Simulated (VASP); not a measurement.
# MoPd (R-3m) in VASP: notebook

Runs on MoPd. Level: PBEsol. Tasks: single point.

Program: VASP 6.6.1. These are calculated values, not measurements. Logs are shortened: lines on timing, memory, paths and dates and some standing lists are left out, and cuts for length are marked.

## 1. The cell of the first run

Symmetry: R-3m, No. 166, trigonal system. The conventional cell has a = 2.752 Å, b = 2.752 Å, c = 13.817 Å, α = 90.00°, β = 90.00°, γ = 120.00°. Within 3.6 Å of Mo (site symmetry -3m) lie 6 Mo at 2.75 Å and 6 Pd at 2.80 Å. Within 3.6 Å of Pd (site symmetry -3m) lie 6 Pd at 2.75 Å and 6 Mo at 2.80 Å.

## 2. Single point, PBEsol

INCAR reads:

```
PREC = Accurate
ENCUT = 520
EDIFF = 1E-6
ISMEAR = 0
SIGMA = 0.15
LREAL = F
LASPH = T
NELM = 60
ALGO = Normal
ISIF = 2
LWAVE = F
LCHARG = T
GGA = PS
LELF = T
LVHAR = T
NBANDS = 19
```

KPOINTS reads:

```
Automatic mesh
0
Gamma
  12 12 12
```

POSCAR reads:

```
MoPd
1.0
    1.3760063433      0.7944376267      4.6057376440
   -1.3760063433      0.7944376267      4.6057376440
    0.0000000000     -1.5888752634      4.6057376440
Mo Pd
1 1
Direct
    0.0000000000      0.0000000000      0.0000000000
    0.5000000000      0.5000000000      0.5000000000
```

Potentials or basis: VASP PAW PBE potentials, release 64 (Mo_sv, Pd).

Run with:

```console
> cat potpaw_PBE.64/Mo_sv/POTCAR potpaw_PBE.64/Pd/POTCAR > POTCAR
> mpirun -np 1 vasp_std > vasp.out
```

OUTCAR:

```text
PREC = Accurate
   ENCUT = 520
   EDIFF = 1E-6
   ISMEAR = 0
   LREAL = F
   LASPH = T
   NELM = 60
   ISIF = 2
   GGA = PS

 ion  position               nearest neighbor table
   1  0.000  0.000  0.000-   2 2.80   2 2.80   2 2.80   2 2.80   2 2.80   2 2.80
   2  0.500  0.500  0.500-   1 2.80   1 2.80   1 2.80   1 2.80   1 2.80   1 2.80

  LATTYP: Found a trigonal (rhomboedric) cell.
 ALAT       =     4.8720985053
 COS(alpha) =     0.8404713299

  Lattice vectors:

 A1 = (   1.3760063433,   0.7944376267,   4.6057376440)
 A2 = (  -1.3760063433,   0.7944376267,   4.6057376440)
 A3 = (   0.0000000000,  -1.5888752634,   4.6057376440)

Analysis of symmetry for initial positions (statically):
=====================================================================
 Subroutine PRICEL returns:
 Original cell was already a primitive cell.

 Routine SETGRP: Setting up the symmetry group for a
 trigonal (rhombohedral) supercell.

 Subroutine GETGRP returns: Found 12 space group operations
 (whereof 12 operations were pure point group operations)
 out of a pool of 12 trial point group operations.

The static configuration has the point symmetry D_3d.

Analysis of symmetry for dynamics (positions and initial velocities):
=====================================================================
 Subroutine PRICEL returns:
 Original cell was already a primitive cell.

 Routine SETGRP: Setting up the symmetry group for a
 trigonal (rhombohedral) supercell.

 Subroutine GETGRP returns: Found 12 space group operations
 (whereof 12 operations were pure point group operations)
 out of a pool of 12 trial point group operations.

The dynamic configuration has the point symmetry D_3d.

 Subroutine INISYM returns: Found 12 space group operations
 (whereof 12 operations are pure point group operations),
 and found     1 'primitive' translations

----------------------------------------------------------------------------------------

                                     Primitive cell

  volume of cell :      30.2086

  direct lattice vectors                    reciprocal lattice vectors
     1.376006343  0.794437627  4.605737644     0.363370418  0.209792009  0.072373496
    -1.376006343  0.794437627  4.605737644    -0.363370418  0.209792009  0.072373496
     0.000000000 -1.588875263  4.605737644     0.000000000 -0.419584019  0.072373495

  length of vectors
     4.872098505  4.872098505  4.872098506     0.425780073  0.425780073  0.425780074

  position of ions in fractional coordinates (direct lattice)
     0.000000000  0.000000000  0.000000000
     0.500000000  0.500000000  0.500000000

  ion indices of the primitive-cell ions
   primitive index   ion index
                 1           1
                 2           2

----------------------------------------------------------------------------------------

 KPOINTS: Automatic mesh

Automatic generation of k-mesh.
 Grid dimensions read from file:
 generate k-points for:   12   12   12

 Generating k-lattice:

  Cartesian coordinates                     Fractional coordinates (reciprocal lattice)
     0.030280868  0.017482667  0.006031125     0.083333333 -0.000000000  0.000000000
    -0.030280868  0.017482667  0.006031125    -0.000000000  0.083333333  0.000000000
     0.000000000 -0.034965335  0.006031125     0.000000000  0.000000000  0.083333333

  Length of vectors
     0.035481673  0.035481673  0.035481673

  Shift w.r.t. Gamma in fractional coordinates (k-lattice)
     0.000000000  0.000000000  0.000000000

 Subroutine IBZKPT returns following result:
 ===========================================

 Found    189 irreducible k-points:

 Following reciprocal coordinates:
            Coordinates               Weight
  0.000000  0.000000  0.000000      1.000000
  0.083333  0.000000  0.000000      6.000000
  0.166667  0.000000  0.000000      6.000000
  0.250000  0.000000  0.000000      6.000000
  0.333333  0.000000  0.000000      6.000000
  0.416667 -0.000000  0.000000      6.000000
[... 16 lines left out ...]
  0.500000  0.166667  0.000000     12.000000
 -0.416667  0.166667 -0.000000     12.000000
 [... further k-points ...]
   k-points           NKPTS =    189   k-points in BZ     NKDIM =    189   number of bands    NBANDS=     19
   number of dos      NEDOS =    301   number of ions     NIONS =      2
   total plane-waves  NPLWV =  46656
   dimension x,y,z NGX =    36 NGY =   36 NGZ =   36
   dimension x,y,z NGXF=    72 NGYF=   72 NGZF=   72
   ions per type =               1   1
   NGX,Y,Z   is equivalent  to a cutoff of  12.28, 12.28, 12.28 a.u.
   NGXF,Y,Z  is equivalent  to a cutoff of  24.57, 24.57, 24.57 a.u.
 SYSTEM =  unknown system
   PREC   = accura    normal or accurate (medium, high low for compatibility)
   ISTART =      0    job   : 0-new  1-cont  2-samecut
   ICHARG =      2    charge: 1-file 2-atom 10-const
   ISPIN  =      1    spin polarized calculation?
   LNONCOLLINEAR =      F non collinear calculations
   LSORBIT =      F    spin-orbit coupling
   LASPH  =      T    aspherical Exc in radial PAW
   ENCUT  =  520.0 eV  38.22 Ry    6.18 a.u.   9.06  9.06  9.06*2*pi/ulx,y,z
   NELM   =     60;   NELMIN=  2; NELMDL= -5     # of ELM steps
   EDIFF  = 0.1E-05   stopping-criterion for ELM
   LREAL  =      F    real-space projection
[... 7 lines left out ...]
   TEBEG  =    0.0;   TEEND  =   0.0 temperature during run
   PSTRESS=    0.0 pullay stress
   NELECT =      24.0000    total number of electrons
   NUPDOWN=      -1.0000    fix difference up-down
   EMIN   =  10.00;   EMAX   =-10.00  energy-range for DOS
   EFERMI =   0.00;   METHOD = LEGACY
   ISMEAR =     0;   SIGMA  =   0.15  broadening in eV -4-tet -1-fermi 0-gaus
   EFERMI_NEDOS =   21; number of points for ismear=-14 and -15
   IALGO  =     38    algorithm
   IMIX   =      4    mixing-type and parameters
     AMIX     =   0.40;   BMIX     =  1.00
     AMIX_MAG =   1.60;   BMIX_MAG =  1.00
  volume/ion in A,a.u.               =      15.10       101.93
  Fermi-wavevector in a.u.,A,eV,Ry     =   1.516241  2.865281 31.279630  2.298988
  Thomas-Fermi vector in A             =   2.625657
   LORBIT       =      0    0 simple, 1 ext, 2 COOP (PROOUT), +10 PAW based schemes
   GGA     = PS    functional components
   LHFCALC =     F    Hartree Fock is set to
   AEXX    =    0.0000 exact exchange contribution
   IVDW    =     0    specifies the selected vdW correction
   LEPSILON=     F    determine dielectric tensor
   LRPA    =     F    only Hartree local field effects (RPA)
 non-spin polarized calculation
 Gauss-broadening in eV      SIGMA  =   0.15
  energy-cutoff  :      520.00
  volume of cell :       30.21
 maximum number of plane-waves:       826
   NGX = 19   NGY = 19   NGZ = 19

 number of electron      24.0000000 magnetization

 Free energy of the ion-electron system (eV)
  ---------------------------------------------------
  ext. energy  EPLUGINS =         0.00000000
  ---------------------------------------------------
  free energy    TOTEN  =       -17.59327397 eV

  energy without entropy =      -17.56904093  energy(sigma->0) =      -17.58115745

 E-fermi :  11.3955     XC(G=0): -13.4996

 val. band max:       11.3911316538   @ k =  -0.2500   0.2500   0.2500
 cond. band min:      11.4026091744   @ k =   0.1667   0.1667   0.0833
 fundamental gap:      0.0114775206
 Fermi energy:        11.3955195212

 k-point     1 :       0.0000    0.0000    0.0000
  band No.  band energies     occupation
      1     -49.5655      2.00000
      2     -23.7732      2.00000
      3     -22.9079      2.00000
      4     -22.9079      2.00000
      5       3.8382      2.00000
      6       5.7258      2.00000
[... 11 lines left out ...]
     18      24.9726      0.00000
     19      26.3606      0.00000

 k-point     2 :       0.0833    0.0000    0.0000
  band No.  band energies     occupation
      1     -49.5519      2.00000
      2     -23.7607      2.00000
      3     -22.9980      2.00000
      4     -22.9283      2.00000
      5       4.0866      2.00000
      6       5.9179      2.00000
[... 11 lines left out ...]
     18      25.5412      0.00000
     19      26.6918      0.00000

 k-point     3 :       0.1667    0.0000    0.0000
  band No.  band energies     occupation
      1     -49.5148      2.00000
      2     -23.7264      2.00000
      3     -23.2401      2.00000
      4     -22.9835      2.00000
      5       4.7738      2.00000
      6       6.3982      2.00000
[... 11 lines left out ...]
     18      26.5940      0.00000
     19      27.4391      0.00000

 k-point     4 :       0.2500    0.0000    0.0000
  band No.  band energies     occupation
      1     -49.4637      2.00000
      2     -23.6792      2.00000
      3     -23.5616      2.00000
      4     -23.0582      2.00000
      5       5.6843      2.00000
      6       6.7862      2.00000
[... 11 lines left out ...]
     18      24.8101      0.00000
     19      27.1201      0.00000

 k-point     5 :       0.3333    0.0000    0.0000
  band No.  band energies     occupation
      1     -49.4120      2.00000
      2     -23.8735      2.00000
      3     -23.6315      2.00000
      4     -23.1319      2.00000
      5       6.2255      2.00000
      6       6.9414      2.00000
[... 11 lines left out ...]
     18      22.9049      0.00000
     19      25.8366      0.00000

 k-point     6 :       0.4167   -0.0000    0.0000
  band No.  band energies     occupation
      1     -49.3739      2.00000
      2     -24.0961      2.00000
      3     -23.5963      2.00000
      4     -23.1852      2.00000
      5       6.1772      2.00000
      6       6.9083      2.00000
[... 11 lines left out ...]
     18      23.9192      0.00000
     19      24.1469      0.00000

 k-point     7 :       0.5000    0.0000    0.0000
  band No.  band energies     occupation
      1     -49.3598      2.00000
      2     -24.1765      2.00000
      3     -23.5833      2.00000
      4     -23.2046      2.00000
      5       6.1237      2.00000
      6       6.8493      2.00000
[... 11 lines left out ...]
     18      22.8442      0.00000
     19      24.7163      0.00000

 k-point     8 :       0.0833    0.0833    0.0000
  band No.  band energies     occupation
      1     -49.5519      2.00000
      2     -23.7610      2.00000
      3     -22.9981      2.00000
      4     -22.9282      2.00000
      5       4.1070      2.00000
      6       5.9193      2.00000
[... 256 lines left out ...]
 k-point    20 :       0.2500    0.1667    0.0000
  band No.  band energies     occupation
      1     -49.4825      2.00000
      2     -23.6969      2.00000
      3     -23.4284      2.00000
      4     -23.0479      2.00000
      5       5.4107      2.00000
      6       6.6535      2.00000
[... 11 lines left out ...]
     18      26.4067      0.00000
     19      27.1910      0.00000

 k-point    21 :       0.3333    0.1667    0.0000
  band No.  band energies     occupation
      1     -49.4380      2.00000
      2     -23.6579      2.00000
      3     -23.6537      2.00000
      4     -23.1610      2.00000
      5       6.2004      2.00000
      6       7.0630      2.00000
[... 11 lines left out ...]
     18      24.7202      0.00000
     19      25.7731      0.00000

 k-point    22 :       0.4167    0.1667    0.0000
  band No.  band energies     occupation
      1     -49.3931      2.00000
      2     -23.8690      2.00000
      3     -23.6129      2.00000
      4     -23.2850      2.00000
      5       6.7930      2.00000
      6       6.9858      2.00000
[... 11 lines left out ...]
     18      23.4427      0.00000
     19      25.0854      0.00000

 k-point    23 :       0.5000    0.1667    0.0000
  band No.  band energies     occupation
      1     -49.3601      2.00000
      2     -24.0188      2.00000
      3     -23.5817      2.00000
      4     -23.3786      2.00000
      5       6.7747      2.00000
      6       6.8709      2.00000
[... 11 lines left out ...]
     18      24.3379      0.00000
     19      25.0263      0.00000

 k-point    24 :      -0.4167    0.1667   -0.0000
  band No.  band energies     occupation
      1     -49.3480      2.00000
      2     -24.0728      2.00000
      3     -23.5700      2.00000
      4     -23.4131      2.00000
      5       6.6539      2.00000
      6       6.8368      2.00000
[... 11 lines left out ...]
     18      23.2127      0.00000
     19      23.9622      0.00000

 [... further k-points ...]
[... 5 lines left out ...]
  --------------------------------------------------------------------------------------
  -------------------------------------------------------------------------------------
  Total       -0.8949841     -0.8949841     -0.7536891      0.0000000      0.0000000     -0.0000000
  in kB      -47.4673759    -47.4673756    -39.9734945      0.0000000      0.0000000     -0.0000000
  external PRESSURE =     -44.9694153 kB  Pullay stress =       0.0000000 kB

 VOLUME and BASIS-vectors are now :
 -----------------------------------------------------------------------------
  energy-cutoff  :      520.00
  volume of cell :       30.21
      direct lattice vectors                 reciprocal lattice vectors
     1.376006343  0.794437627  4.605737644     0.363370418  0.209792009  0.072373496
    -1.376006343  0.794437627  4.605737644    -0.363370418  0.209792009  0.072373496
     0.000000000 -1.588875263  4.605737644     0.000000000 -0.419584019  0.072373495

 POSITION                                       TOTAL-FORCE (eV/Angst)
 -----------------------------------------------------------------------------------
      0.00000      0.00000      0.00000         0.000000      0.000000     -0.000000
      0.00000     -0.00000      6.90861        -0.000000     -0.000000      0.000000
 -----------------------------------------------------------------------------------
    total drift:                                0.000000     -0.000000      0.000000

  FREE ENERGIE OF THE ION-ELECTRON SYSTEM (eV)
  ---------------------------------------------------
  free  energy   TOTEN  =       -17.5932739749 eV

  energy  without entropy=      -17.5690409332  energy(sigma->0) =      -17.58115745
```

Wall time 2.2 min (1 thread of Intel Xeon Platinum 8259CL at 2.50GHz (Skylake/Cascade Lake), shared host); peak memory 0.28 GiB.

What came out:

```
Free energy            : -17.5933 eV
Pressure               : -4.5 GPa
Band gap on the k mesh : zero (band 12 reaches 12.93 eV, above the bottom of band 13 at 10.37 eV)
```

Stress tensor (GPa, compression positive):
```
-4.75  0.00  0.00
 0.00 -4.75  0.00
 0.00  0.00 -4.00
```

Caveat: the PAW data sets were made with another functional, which shifts forces and pressure a little.

## 3. Single point, PBEsol

This run uses another cell than the first one, of 15.49 Å³/atom, 1.026 times its volume.

INCAR reads:

```
SYSTEM = MoPd
ALGO = Normal ; EDIFF = 1E-7
ENCUT = 520 ; GGA = PS
ISIF = 2 ; ISMEAR = 0
LASPH = .TRUE. ; LCHARG = .FALSE.
LREAL = .FALSE. ; LWAVE = .FALSE.
NBANDS = 19 ; NELM = 60
PREC = Accurate ; SIGMA = 0.15
```

KPOINTS reads:

```
k-points
0
G
  12 12 12
  0 0 0
```

POSCAR reads:

```
MoPd
1.0
    1.3876679700      0.8011704700      4.6447711800
   -1.3876679700      0.8011704700      4.6447711800
    0.0000000000     -1.6023409500      4.6447711800
Mo Pd
1 1
Direct
    0.0000000000      0.0000000000      0.0000000000
    0.5000000000      0.5000000000      0.5000000000
```

Potentials or basis: VASP PAW PBE potentials, release 64 (Mo_sv, Pd).

Run with:

```console
> cat potpaw_PBE.64/Mo_sv/POTCAR potpaw_PBE.64/Pd/POTCAR > POTCAR
> mpirun -np 1 vasp_std > vasp.out
```

Run time: 3.5 min. Hardware: 1 thread of Intel Xeon Platinum 8259CL at 2.50GHz (Skylake/Cascade Lake), shared host; peak memory 0.32 GiB.

It converged, with:

```yaml
Free_energy: -17.5585 eV
Pressure: -9.9 GPa
Band_gap_on_the_k_mesh: zero (band 12 reaches 12.47 eV, above the bottom of band 13 at 10.00 eV)
```

Stress tensor (GPa, compression positive):
```
-10.23   0.00   0.00
  0.00 -10.23   0.00
  0.00   0.00  -9.30
```

Levels at points of the mesh, in eV from the Fermi level:
```
           k point  band 10  band 11  band 12  band 13  band 14  band 15
(0.00, 0.00, 0.00)    -2.32    -2.32    -0.07    -0.07     0.51     2.55
(0.50, 0.00, 0.00)    -2.35    -1.08    -0.55     0.95     3.61     4.27
(0.50, 0.50, 0.00)    -0.55     0.39     0.81     2.11     2.54     3.28
(0.50, 0.50, 0.50)    -1.96    -1.86    -1.86    -0.56    -0.56     2.04
```

Caveat: the PAW data sets were made with another functional, which shifts forces and pressure a little.

## 4. Single point, PBEsol

This run uses another cell than the first one, of 15.88 Å³/atom, 1.051 times its volume.

INCAR reads:

```
SYSTEM = MoPd
PREC     = Accurate       ! precision mode
ENCUT    = 520            ! plane-wave cutoff, eV
EDIFF    = 1E-6           ! SCF threshold, eV
ISMEAR   = 0              ! smearing method
SIGMA    = 0.15           ! smearing width, eV
LREAL    = .FALSE.        ! projectors in reciprocal space
LASPH    = .TRUE.         ! aspherical terms in the spheres
NELM     = 100            ! most SCF steps
ALGO     = Normal         ! electronic algorithm
ISIF     = 2              ! what is computed and relaxed
LWAVE    = .FALSE.        ! write WAVECAR
LCHARG   = .FALSE.        ! write CHGCAR
GGA      = PS             ! functional
NBANDS   = 19             ! bands
```

KPOINTS reads:

```
Automatic mesh
0
G
  12 12 12
  0 0 0
```

POSCAR reads:

```
MoPd
1.0
    1.3991368204      0.8077920138      4.6831594595
   -1.3991368204      0.8077920138      4.6831594595
    0.0000000000     -1.6155840377      4.6831594595
Mo Pd
1 1
Direct
    0.0000000000      0.0000000000      0.0000000000
    0.5000000000      0.5000000000      0.5000000000
```

Run with:

```console
> cat potpaw_PBE.64/Mo_sv/POTCAR potpaw_PBE.64/Pd/POTCAR > POTCAR
> mpirun -np 1 vasp_std > vasp.out
```

Run time: 3.3 min. Hardware: 1 thread of Intel Xeon Platinum 8259CL at 2.50GHz (Skylake/Cascade Lake), shared host; peak memory 0.31 GiB.

The run converged. Its results:

* Free energy: -17.4995 eV
* Pressure: -14.6 GPa
* Band gap on the k mesh: zero (band 12 reaches 12.03 eV, above the bottom of band 13 at 9.64 eV)

Stress tensor (GPa, compression positive):
```
-14.94   0.00   0.00
  0.00 -14.94   0.00
  0.00   0.00 -13.80
```

Levels at points of the mesh, in eV from the Fermi level:
```tsv
k point	band 8	band 9	band 10	band 11	band 12	band 13	band 14	band 15	band 16	band 17
(0.00, 0.00, 0.00)	-3.08	-2.48	-2.25	-2.25	-0.06	-0.06	0.51	2.46	2.46	8.13
(0.50, 0.00, 0.00)	-3.16	-2.91	-2.28	-1.03	-0.54	0.93	3.48	4.12	5.67	8.19
(0.50, 0.50, 0.00)	-2.79	-2.51	-0.55	0.37	0.82	2.03	2.44	3.20	4.14	8.43
(0.50, 0.50, 0.50)	-2.97	-2.97	-1.89	-1.81	-1.81	-0.53	-0.53	1.98	1.98	12.38
```

Caveat: the PAW data sets were made with another functional, which shifts forces and pressure a little.

(Part 1 of 2 ends here.)
